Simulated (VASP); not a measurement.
# YPb3 (P4/mmm) in VASP: electric field gradients with PBEsol

Aim: the electric field gradients of YPb3 with PBEsol.

Program: VASP 6.6.1. These are calculated values, not measurements. Logs are shortened: lines on timing, memory, paths and dates and some standing lists are left out, and cuts for length are marked.

### 1 The cell of the first run

It takes space group P4/mmm (No. 123, tetragonal). The conventional cell has a = 4.823 Å, b = 4.823 Å, c = 4.775 Å, α = 90.00°, β = 90.00°, γ = 90.00°. Y (site symmetry 4/mmm) has 12 Pb at 3.39 to 3.41 Å within 4.5 Å. Within 4.5 Å of Pb (site symmetry mmm) lie 4 Y at 3.39 Å and 8 Pb at 3.39 to 3.41 Å. Pb (site symmetry 4/mmm) has 8 Pb at 3.39 Å and 4 Y at 3.41 Å within 4.5 Å.

### 2 Electric field gradients, PBEsol (zz strain of -1 %)

File INCAR:

```
PREC = Accurate ; ENCUT = 520
EDIFF = 1E-8 ; ISMEAR = -1
SIGMA = 0.08 ; LREAL = False
LASPH = True ; NELM = 100
ALGO = Normal ; ISIF = 2
LWAVE = False ; LCHARG = False
GGA = PS ; LEFG = True
NBANDS = 34
```

File KPOINTS:

```
Automatic mesh
0
Gamma
  8 8 8
```

File POSCAR:

```
YPb3
1.0
    4.8230000000      0.0000000000      0.0000000000
    0.0000000000      4.8230000000      0.0000000000
    0.0000000000      0.0000000000      4.7747700000
Y Pb
1 3
Direct
    0.0000000000      0.0000000000      0.0000000000
    0.0000000000      0.5000000000      0.5000000000
    0.5000000000      0.0000000000      0.5000000000
    0.5000000000      0.5000000000      0.0000000000
```

Potentials or basis: VASP PAW PBE potentials, release 64 (Y_sv, Pb_d).

The run is started by

```bash
$ cat potpaw_PBE.64/Y_sv/POTCAR potpaw_PBE.64/Pb_d/POTCAR > POTCAR
$ mpirun -np 1 vasp_std > vasp.out
```

OUTCAR:

```text
PREC = Accurate
   ENCUT = 520
   EDIFF = 1E-8
   ISMEAR = -1
   LREAL = False
   LASPH = True
   NELM = 100
   ISIF = 2
   GGA = PS

 ion  position               nearest neighbor table
   1  0.000  0.000  0.000-   2 3.39   3 3.39   2 3.39   3 3.39   2 3.39   2 3.39   3 3.39   3 3.39
                             4 3.41   4 3.41   4 3.41   4 3.41
   2  0.000  0.500  0.500-   1 3.39   4 3.39   1 3.39   4 3.39   1 3.39   1 3.39   4 3.39   4 3.39
                             3 3.41   3 3.41   3 3.41   3 3.41
   3  0.500  0.000  0.500-   1 3.39   4 3.39   1 3.39   4 3.39   4 3.39   4 3.39   1 3.39   1 3.39
                             2 3.41   2 3.41   2 3.41   2 3.41
   4  0.500  0.500  0.000-   2 3.39   3 3.39   2 3.39   3 3.39   3 3.39   3 3.39   2 3.39   2 3.39
                             1 3.41   1 3.41   1 3.41   1 3.41

  LATTYP: Found a simple tetragonal cell.
 ALAT       =     4.8230000000
 C/A-ratio  =     0.9900000000

  Lattice vectors:

 A1 = (   4.8230000000,   0.0000000000,   0.0000000000)
 A2 = (   0.0000000000,   4.8230000000,   0.0000000000)
 A3 = (   0.0000000000,   0.0000000000,   4.7747700000)

Analysis of symmetry for initial positions (statically):
=====================================================================
 Subroutine PRICEL returns:
 Original cell was already a primitive cell.

 Routine SETGRP: Setting up the symmetry group for a
 simple tetragonal supercell.

 Subroutine GETGRP returns: Found 16 space group operations
 (whereof 16 operations were pure point group operations)
 out of a pool of 16 trial point group operations.

The static configuration has the point symmetry D_4h.

Analysis of symmetry for dynamics (positions and initial velocities):
=====================================================================
 Subroutine PRICEL returns:
 Original cell was already a primitive cell.

 Routine SETGRP: Setting up the symmetry group for a
 simple tetragonal supercell.

 Subroutine GETGRP returns: Found 16 space group operations
 (whereof 16 operations were pure point group operations)
 out of a pool of 16 trial point group operations.

The dynamic configuration has the point symmetry D_4h.

 Subroutine INISYM returns: Found 16 space group operations
 (whereof 16 operations are pure point group operations),
 and found     1 'primitive' translations

----------------------------------------------------------------------------------------

                                     Primitive cell

  volume of cell :     111.0675

  direct lattice vectors                    reciprocal lattice vectors
     4.823000000  0.000000000  0.000000000     0.207339830  0.000000000  0.000000000
     0.000000000  4.823000000  0.000000000     0.000000000  0.207339830  0.000000000
     0.000000000  0.000000000  4.774770000     0.000000000  0.000000000  0.209434172

  length of vectors
     4.823000000  4.823000000  4.774770000     0.207339830  0.207339830  0.209434172

  position of ions in fractional coordinates (direct lattice)
     0.000000000  0.000000000  0.000000000
     0.000000000  0.500000000  0.500000000
     0.500000000  0.000000000  0.500000000
     0.500000000  0.500000000  0.000000000

  ion indices of the primitive-cell ions
   primitive index   ion index
                 1           1
                 2           2
                 3           3
                 4           4

----------------------------------------------------------------------------------------

 KPOINTS: Automatic mesh

Automatic generation of k-mesh.
 Grid dimensions read from file:
 generate k-points for:    8    8    8

 Generating k-lattice:

  Cartesian coordinates                     Fractional coordinates (reciprocal lattice)
     0.025917479  0.000000000  0.000000000     0.125000000  0.000000000  0.000000000
     0.000000000  0.025917479  0.000000000     0.000000000  0.125000000  0.000000000
     0.000000000  0.000000000  0.026179271     0.000000000  0.000000000  0.125000000

  Length of vectors
     0.025917479  0.025917479  0.026179271

[... 43 lines left out ...]
 SYSTEM =  unknown system
   PREC   = accura    normal or accurate (medium, high low for compatibility)
   ISTART =      0    job   : 0-new  1-cont  2-samecut
   ICHARG =      2    charge: 1-file 2-atom 10-const
   ISPIN  =      1    spin polarized calculation?
   LNONCOLLINEAR =      F non collinear calculations
   LSORBIT =      F    spin-orbit coupling
   LASPH  =      T    aspherical Exc in radial PAW
   ENCUT  =  520.0 eV  38.22 Ry    6.18 a.u.   8.97  8.97  8.88*2*pi/ulx,y,z
   NELM   =    100;   NELMIN=  2; NELMDL= -5     # of ELM steps
   EDIFF  = 0.1E-07   stopping-criterion for ELM
   LREAL  =      F    real-space projection
   EDIFFG = 0.1E-06   stopping-criterion for IOM
   NSW    =      0    number of steps for IOM
   IBRION =     -1    ionic relax: 0-MD 1-quasi-New 2-CG
   NFREE  =      0    steps in history (QN), initial steepest desc. (CG)
   ISIF   =      2    stress and relaxation
   ISYM   =      2    0-nonsym 1-usesym 2-fastsym
   POTIM  = 0.5000    time-step for ionic-motion
   TEBEG  =    0.0;   TEEND  =   0.0 temperature during run
   PSTRESS=    0.0 pullay stress
   NELECT =      53.0000    total number of electrons
   NUPDOWN=      -1.0000    fix difference up-down
   EMIN   =  10.00;   EMAX   =-10.00  energy-range for DOS
   EFERMI =   0.00;   METHOD = LEGACY
   ISMEAR =    -1;   SIGMA  =   0.08  broadening in eV -4-tet -1-fermi 0-gaus
   EFERMI_NEDOS =   21; number of points for ismear=-14 and -15
   IALGO  =     38    algorithm
   IMIX   =      4    mixing-type and parameters
     AMIX     =   0.40;   BMIX     =  1.00
     AMIX_MAG =   1.60;   BMIX_MAG =  1.00
  volume/ion in A,a.u.               =      27.77       187.38
  Fermi-wavevector in a.u.,A,eV,Ry     =   1.279296  2.417519 22.267280  1.636599
  Thomas-Fermi vector in A             =   2.411790
   LORBIT       =      0    0 simple, 1 ext, 2 COOP (PROOUT), +10 PAW based schemes
   GGA     = PS    functional components
   LHFCALC =     F    Hartree Fock is set to
   AEXX    =    0.0000 exact exchange contribution
   IVDW    =     0    specifies the selected vdW correction
   LEPSILON=     F    determine dielectric tensor
   LRPA    =     F    only Hartree local field effects (RPA)
 non-spin polarized calculation
  energy-cutoff  :      520.00
  volume of cell :      111.07
 maximum number of plane-waves:      3024
 NGX is ok and might be reduce to    36
   NGX = 17   NGY = 17   NGZ = 17

 number of electron      53.0000026 magnetization

 Free energy of the ion-electron system (eV)
  ---------------------------------------------------
  ext. energy  EPLUGINS =         0.00000000
  ---------------------------------------------------
  free energy    TOTEN  =       -20.20679930 eV

  energy without entropy =      -20.16266405  energy(sigma->0) =      -20.18473167

 E-fermi :   7.2576     XC(G=0): -10.6296

 val. band max:        7.2230597747   @ k =   0.1250   0.0000   0.2500
 cond. band min:       7.2584996564   @ k =   0.5000   0.0000   0.0000
 fundamental gap:      0.0354398817
 Fermi energy:         7.2575842998

 k-point     1 :       0.0000    0.0000    0.0000
  band No.  band energies     occupation
      1     -36.1765      2.00000
      2     -16.1851      2.00000
      3     -16.1851      2.00000
      4     -16.1810      2.00000
      5      -9.8869      2.00000
      6      -9.8869      2.00000
[... 877 lines left out ...]
     33      10.1852      0.00000
     34      11.3351      0.00000

 [... further k-points ...]

------------------------ aborting loop because EDIFF is reached ----------------------------------------

  FORCE on cell =-STRESS in cart. coord.  units (eV):
  Direction    XX          YY          ZZ          XY          YZ          ZX
  --------------------------------------------------------------------------------------
  -------------------------------------------------------------------------------------
  Total       -0.0559933     -0.0559933      0.0376154      0.0000000     -0.0000000      0.0000000
  in kB       -0.8077181     -0.8077181      0.5426115      0.0000000     -0.0000000      0.0000000
  external PRESSURE =      -0.3576083 kB  Pullay stress =       0.0000000 kB

 VOLUME and BASIS-vectors are now :
 -----------------------------------------------------------------------------
  energy-cutoff  :      520.00
  volume of cell :      111.07
      direct lattice vectors                 reciprocal lattice vectors
     4.823000000  0.000000000  0.000000000     0.207339830  0.000000000  0.000000000
     0.000000000  4.823000000  0.000000000     0.000000000  0.207339830  0.000000000
     0.000000000  0.000000000  4.774770000     0.000000000  0.000000000  0.209434172

 POSITION                                       TOTAL-FORCE (eV/Angst)
 -----------------------------------------------------------------------------------
      0.00000      0.00000      0.00000         0.000000      0.000000      0.000000
      0.00000      2.41150      2.38739         0.000000      0.000000      0.000000
      2.41150      0.00000      2.38739         0.000000      0.000000      0.000000
      2.41150      2.41150      0.00000         0.000000      0.000000      0.000000
 -----------------------------------------------------------------------------------
    total drift:                                0.000000      0.000000      0.000000

  FREE ENERGIE OF THE ION-ELECTRON SYSTEM (eV)
  ---------------------------------------------------
  free  energy   TOTEN  =       -20.2067992996 eV

  energy  without entropy=      -20.1626640492  energy(sigma->0) =      -20.18473167

 Electric field gradients (V/A^2)
---------------------------------------------------------------------
 ion       V_xx      V_yy      V_zz      V_xy      V_xz      V_yz
---------------------------------------------------------------------
   1       0.633     0.633    -1.267    -0.000    -0.000     0.000
   2     319.892  -162.984  -156.908     0.000    -0.000     0.000
   3    -162.984   319.892  -156.908     0.000     0.000     0.000
   4    -149.455  -149.455   298.910     0.000    -0.000    -0.000
---------------------------------------------------------------------

 Electric field gradients after diagonalization (V/A^2)
 (convention: |V_zz| > |V_xx| > |V_yy|)
----------------------------------------------------------------------
 ion       V_xx      V_yy      V_zz     asymmetry (V_yy - V_xx)/ V_zz
----------------------------------------------------------------------
   1       0.633     0.633    -1.267       0.000
   2    -162.984  -156.908   319.892       0.019
   3    -162.984  -156.908   319.892       0.019
   4    -149.455  -149.455   298.910       0.000
----------------------------------------------------------------------

           NMR quadrupolar parameters

 Cq : quadrupolar parameter    Cq=e*Q*V_zz/h
 eta: asymmetry parameters     (V_yy - V_xx)/ V_zz
 Q  : nuclear electric quadrupole moment in mb (millibarn)
----------------------------------------------------------------------
 ion       Cq(MHz)       eta       Q (mb)
----------------------------------------------------------------------
   1      -0.003       0.000       1.000
   2       0.773       0.019       1.000
   3       0.773       0.019       1.000
   4       0.723       0.000       1.000
----------------------------------------------------------------------
```

Wall time 4.5 min (1 thread of Intel Xeon Platinum 8259CL at 2.50GHz (Skylake/Cascade Lake), shared host); peak memory 0.39 GiB.

What came out:

```yaml
Free_energy: -20.2068 eV
Pressure: 0.0 GPa
Band_gap_on_the_k_mesh: zero (an odd number of electrons rules out a gap without spin polarisation)
Largest_electric_field_gradient_by_atom: Y -1.3; Pb +319.9, +298.9 (each value once) V/Å²
```

Stress tensor (GPa, compression positive):
```
-0.08  0.00  0.00
 0.00 -0.08  0.00
 0.00  0.00  0.05
```

Levels at points of the mesh, in eV from the Fermi level:
| k point | band 23 | band 24 | band 25 | band 26 | band 27 | band 28 | band 29 | band 30 |
| --- | --- | --- | --- | --- | --- | --- | --- | --- |
| (0.00, 0.00, 0.00) | -2.91 | -2.91 | -2.82 | 1.36 | 1.38 | 1.41 | 1.41 | 1.45 |
| (0.50, 0.00, 0.00) | -2.49 | -2.42 | -1.70 | -0.82 | -0.08 | 0.00 | 0.95 | 1.43 |
| (0.50, 0.50, 0.00) | -4.55 | -1.28 | -1.28 | -1.02 | 0.30 | 0.30 | 0.43 | 1.51 |
| (0.00, 0.00, 0.50) | -2.48 | -2.48 | -1.74 | -0.81 | -0.06 | -0.06 | 0.92 | 1.41 |
| (0.50, 0.00, 0.50) | -4.55 | -1.34 | -1.30 | -1.15 | 0.22 | 0.22 | 0.37 | 1.54 |
| (0.50, 0.50, 0.50) | -4.71 | -3.51 | -3.51 | -3.48 | 0.88 | 2.16 | 2.21 | 2.61 |

Electric field gradients, principal values (V/Å²):
| atom | least | middle | greatest (by size) |
| --- | --- | --- | --- |
| 1 Y | 0.633 | 0.633 | -1.267 |
| 2 Pb | -156.908 | -162.984 | 319.892 |
| 3 Pb | -156.908 | -162.984 | 319.892 |
| 4 Pb | -149.455 | -149.455 | 298.910 |

Caveat: the cell differs from its parent crystal (zz strain of -1 %); without QUAD_EFG the Cq values of the log hold for a quadrupole moment of 1 mb, not for the nuclei; the PAW data sets were made with another functional, which shifts forces and pressure a little; spin-orbit coupling is left out, which moves the levels of the heavy elements.

The gap in the log of VASP goes by the Fermi energy; the results here count the filled bands.